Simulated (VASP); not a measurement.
# LaRh3C (Pm-3m) in VASP: single point with PBEsol

Aim: the single point of LaRh3C with PBEsol.

All numbers are computed with VASP 6.6.1; they aren't measurements. Logs are shortened: lines on timing, memory, paths and dates and some standing lists are left out, and cuts for length are marked.

### Step 1. The cell of the first run

It takes space group Pm-3m (No. 221, cubic). Conventional cell: a = 4.196 Å, b = 4.196 Å, c = 4.196 Å, α = 90.00°, β = 90.00°, γ = 90.00°. Within 3.9 Å of La (site symmetry m-3m) lie 12 Rh at 2.97 Å and 8 C at 3.63 Å. Rh (site symmetry 4/mmm) has 2 C at 2.10 Å within 2.8 Å. C (site symmetry m-3m) has 6 Rh at 2.10 Å within 2.8 Å.

### Step 2. Single point, PBEsol

The input, INCAR:

```
  ALGO = Normal
  EDIFF = 1E-7
  ENCUT = 520
  GGA = PS
  ISIF = 2
  ISMEAR = -1
  LASPH = T
  LCHARG = T
  LELF = T
  LREAL = F
  LVHAR = T
  LWAVE = F
  NBANDS = 38
  NELM = 80
  PREC = Accurate
  SIGMA = 0.05
```

The input, KPOINTS:

```
k-points
0
Gamma
  6 6 6
```

The input, POSCAR:

```
LaRh3C
1.0
    4.1964405826      0.0000000000      0.0000000000
    0.0000000000      4.1964405826      0.0000000000
    0.0000000000      0.0000000000      4.1964405826
La Rh C
1 3 1
Direct
    0.5000000000      0.5000000000      0.5000000000
    0.0000000000      0.0000000000      0.5000000000
    0.0000000000      0.5000000000      0.0000000000
    0.5000000000      0.0000000000      0.0000000000
    0.0000000000      0.0000000000      0.0000000000
```

Potentials or basis: VASP PAW PBE potentials, release 64 (La, Rh_pv, C).

On the command line:

```console
$ cat potpaw_PBE.64/La/POTCAR potpaw_PBE.64/Rh_pv/POTCAR potpaw_PBE.64/C/POTCAR > POTCAR
$ mpirun -np 1 vasp_std > vasp.out
```

OUTCAR:

```text
EDIFF = 1E-7
   ENCUT = 520
   GGA = PS
   ISIF = 2
   ISMEAR = -1
   LASPH = T
   LREAL = F
   NELM = 80
   PREC = Accurate

 ion  position               nearest neighbor table
   1  0.500  0.500  0.500-   2 2.97   3 2.97   4 2.97   3 2.97   4 2.97   2 2.97   4 2.97   4 2.97
                             2 2.97   3 2.97   3 2.97   2 2.97
   2  0.000  0.000  0.500-   5 2.10   5 2.10   4 2.97   1 2.97   3 2.97   4 2.97   3 2.97   1 2.97
                             3 2.97   3 2.97   1 2.97   4 2.97   4 2.97   1 2.97
   3  0.000  0.500  0.000-   5 2.10   5 2.10   4 2.97   1 2.97   1 2.97   2 2.97   2 2.97   4 2.97
                             2 2.97   2 2.97   1 2.97   4 2.97   1 2.97   4 2.97
   4  0.500  0.000  0.000-   5 2.10   5 2.10   3 2.97   1 2.97   1 2.97   2 2.97   1 2.97   3 2.97
                             1 2.97   2 2.97   3 2.97   2 2.97   2 2.97   3 2.97
   5  0.000  0.000  0.000-   2 2.10   3 2.10   4 2.10   2 2.10   3 2.10   4 2.10

  LATTYP: Found a simple cubic cell.
 ALAT       =     4.1964405826

  Lattice vectors:

 A1 = (   4.1964405826,   0.0000000000,   0.0000000000)
 A2 = (   0.0000000000,   4.1964405826,   0.0000000000)
 A3 = (   0.0000000000,   0.0000000000,   4.1964405826)

Analysis of symmetry for initial positions (statically):
=====================================================================
 Subroutine PRICEL returns:
 Original cell was already a primitive cell.

 Routine SETGRP: Setting up the symmetry group for a
 simple cubic supercell.

 Subroutine GETGRP returns: Found 48 space group operations
 (whereof 48 operations were pure point group operations)
 out of a pool of 48 trial point group operations.

The static configuration has the point symmetry O_h .

Analysis of symmetry for dynamics (positions and initial velocities):
=====================================================================
 Subroutine PRICEL returns:
 Original cell was already a primitive cell.

 Routine SETGRP: Setting up the symmetry group for a
 simple cubic supercell.

 Subroutine GETGRP returns: Found 48 space group operations
 (whereof 48 operations were pure point group operations)
 out of a pool of 48 trial point group operations.

The dynamic configuration has the point symmetry O_h .

 Subroutine INISYM returns: Found 48 space group operations
 (whereof 48 operations are pure point group operations),
 and found     1 'primitive' translations

----------------------------------------------------------------------------------------

[... 95 lines left out ...]
   EDIFFG = 0.1E-05   stopping-criterion for IOM
   NSW    =      0    number of steps for IOM
   IBRION =     -1    ionic relax: 0-MD 1-quasi-New 2-CG
   NFREE  =      0    steps in history (QN), initial steepest desc. (CG)
   ISIF   =      2    stress and relaxation
   ISYM   =      2    0-nonsym 1-usesym 2-fastsym
   POTIM  = 0.5000    time-step for ionic-motion
   TEBEG  =    0.0;   TEEND  =   0.0 temperature during run
   PSTRESS=    0.0 pullay stress
   NELECT =      60.0000    total number of electrons
   NUPDOWN=      -1.0000    fix difference up-down
   EMIN   =  10.00;   EMAX   =-10.00  energy-range for DOS
   EFERMI =   0.00;   METHOD = LEGACY
   ISMEAR =    -1;   SIGMA  =   0.05  broadening in eV -4-tet -1-fermi 0-gaus
   EFERMI_NEDOS =   21; number of points for ismear=-14 and -15
   IALGO  =     38    algorithm
   IMIX   =      4    mixing-type and parameters
     AMIX     =   0.40;   BMIX     =  1.00
     AMIX_MAG =   1.60;   BMIX_MAG =  1.00
  volume/ion in A,a.u.               =      14.78        99.74
  Fermi-wavevector in a.u.,A,eV,Ry     =   1.527252  2.886089 31.735591  2.332500
  Thomas-Fermi vector in A             =   2.635174
   LORBIT       =      0    0 simple, 1 ext, 2 COOP (PROOUT), +10 PAW based schemes
   GGA     = PS    functional components
   LHFCALC =     F    Hartree Fock is set to
   AEXX    =    0.0000 exact exchange contribution
   IVDW    =     0    specifies the selected vdW correction
   LEPSILON=     F    determine dielectric tensor
   LRPA    =     F    only Hartree local field effects (RPA)
 non-spin polarized calculation
  energy-cutoff  :      520.00
  volume of cell :       73.90
 maximum number of plane-waves:      2008
 NGX is ok and might be reduce to    32
   NGX = 15   NGY = 15   NGZ = 15

 number of electron      59.9999973 magnetization

 Free energy of the ion-electron system (eV)
  ---------------------------------------------------
  ext. energy  EPLUGINS =         0.00000000
  ---------------------------------------------------
  free energy    TOTEN  =       -41.37081245 eV

  energy without entropy =      -41.36280378  energy(sigma->0) =      -41.36680812

 E-fermi :  11.4919     XC(G=0): -13.0119

 val. band max:       11.2794111271   @ k =   0.1667   0.0000   0.0000
 cond. band min:      11.5674823304   @ k =   0.3333   0.0000   0.0000
 fundamental gap:      0.2880712033
 Fermi energy:        11.4918813330

 k-point     1 :       0.0000    0.0000    0.0000
  band No.  band energies     occupation
      1     -35.4286      2.00000
      2     -35.4286      2.00000
      3     -35.4286      2.00000
      4     -34.8858      2.00000
      5     -34.8858      2.00000
      6     -34.8858      2.00000
[... 809 lines left out ...]
     37      14.6904      0.00000
     38      14.6904      0.00000

------------------------ aborting loop because EDIFF is reached ----------------------------------------

  FORCE on cell =-STRESS in cart. coord.  units (eV):
  Direction    XX          YY          ZZ          XY          YZ          ZX
  --------------------------------------------------------------------------------------
  -------------------------------------------------------------------------------------
  Total       -0.0396054     -0.0396054     -0.0396054      0.0000000      0.0000000     -0.0000000
  in kB       -0.8586614     -0.8586614     -0.8586614      0.0000000      0.0000000     -0.0000000
  external PRESSURE =      -0.8586614 kB  Pullay stress =       0.0000000 kB

 VOLUME and BASIS-vectors are now :
 -----------------------------------------------------------------------------
  energy-cutoff  :      520.00
  volume of cell :       73.90
      direct lattice vectors                 reciprocal lattice vectors
     4.196440583  0.000000000  0.000000000     0.238297190  0.000000000  0.000000000
     0.000000000  4.196440583  0.000000000     0.000000000  0.238297190  0.000000000
     0.000000000  0.000000000  4.196440583     0.000000000  0.000000000  0.238297190

 POSITION                                       TOTAL-FORCE (eV/Angst)
 -----------------------------------------------------------------------------------
      2.09822      2.09822      2.09822         0.000000      0.000000      0.000000
      0.00000      0.00000      2.09822         0.000000      0.000000      0.000000
      0.00000      2.09822      0.00000         0.000000      0.000000      0.000000
      2.09822      0.00000      0.00000         0.000000      0.000000      0.000000
      0.00000      0.00000      0.00000         0.000000      0.000000      0.000000
 -----------------------------------------------------------------------------------
    total drift:                                0.000000      0.000000     -0.000000

  FREE ENERGIE OF THE ION-ELECTRON SYSTEM (eV)
  ---------------------------------------------------
  free  energy   TOTEN  =       -41.3708124502 eV

  energy  without entropy=      -41.3628037806  energy(sigma->0) =      -41.36680812
```

OSZICAR:

```text
N       E                     dE             d eps       ncg     rms          rms(c)
DAV:   1     0.634302335060E+03    0.63430E+03   -0.32580E+04  2048   0.250E+03
DAV:   2     0.371152115071E+02   -0.59719E+03   -0.56652E+03  1534   0.537E+02
DAV:   3    -0.376635701454E+02   -0.74779E+02   -0.68168E+02  2064   0.152E+02
DAV:   4    -0.442300028133E+02   -0.65664E+01   -0.64598E+01  2790   0.487E+01
DAV:   5    -0.445394909282E+02   -0.30949E+00   -0.29791E+00  2464   0.678E+00    0.245E+01
DAV:   6    -0.426463481412E+02    0.18931E+01   -0.50021E+01  2202   0.469E+01    0.935E+00
DAV:   7    -0.414141593505E+02    0.12322E+01   -0.95784E+00  2332   0.244E+01    0.619E+00
DAV:   8    -0.414183314198E+02   -0.41721E-02   -0.12278E+00  2556   0.676E+00    0.240E+00
DAV:   9    -0.413718514562E+02    0.46480E-01   -0.19430E-01  2334   0.325E+00    0.442E-01
DAV:  10    -0.413708075509E+02    0.10439E-02   -0.19232E-02  2656   0.874E-01    0.157E-01
DAV:  11    -0.413708146761E+02   -0.71252E-05   -0.97747E-04  2396   0.258E-01    0.400E-02
DAV:  12    -0.413708134865E+02    0.11897E-05   -0.66303E-05  2244   0.481E-02    0.135E-02
DAV:  13    -0.413708116507E+02    0.18358E-05   -0.24254E-05  2490   0.368E-02    0.646E-03
DAV:  14    -0.413708120656E+02   -0.41491E-06   -0.24352E-06  1988   0.695E-03    0.358E-03
DAV:  15    -0.413708124661E+02   -0.40054E-06   -0.86850E-07  1994   0.443E-03    0.106E-03
DAV:  16    -0.413708124502E+02    0.15983E-07   -0.16170E-07  1672   0.234E-03
   1 F= -.41370812E+02 E0= -.41366808E+02  d E =-.800867E-02
```

stdout:

```text
POSCAR found type information on POSCAR LaRhC
 POSCAR found :  3 types and       5 ions
 scaLAPACK will be used
 -----------------------------------------------------------------------------
|                                                                             |
|                                                                             |
|     You enforced a specific xc type in the INCAR file but a different       |
|     I HOPE YOU KNOW WHAT YOU ARE DOING!                                     |
|                                                                             |
 -----------------------------------------------------------------------------

 LDA part: xc-table for (Slater+PW92), standard interpolation
 POSCAR, INCAR and KPOINTS ok, starting setup
 FFT: planning ... GRIDC
 FFT: planning ... GRID_SOFT
 FFT: planning ... GRID
 WAVECAR not read
 entering main loop
```

Wall time 39 s (1 thread of Intel Xeon Platinum 8488C (Sapphire Rapids), shared host); peak memory 0.22 GiB.

What came out:

| Property | Result |
| --- | --- |
| Free energy | -41.3708 eV |
| Pressure | -0.1 GPa |
| Band gap on the k mesh | zero (bands 30 and 31 overlap by 1.62 eV) |

Caveat: the PAW data sets were made with another functional, which shifts forces and pressure a little; spin-orbit coupling is left out, which moves the levels of the heavy elements.

The gap in the log of VASP goes by the Fermi energy; the results here count the filled bands.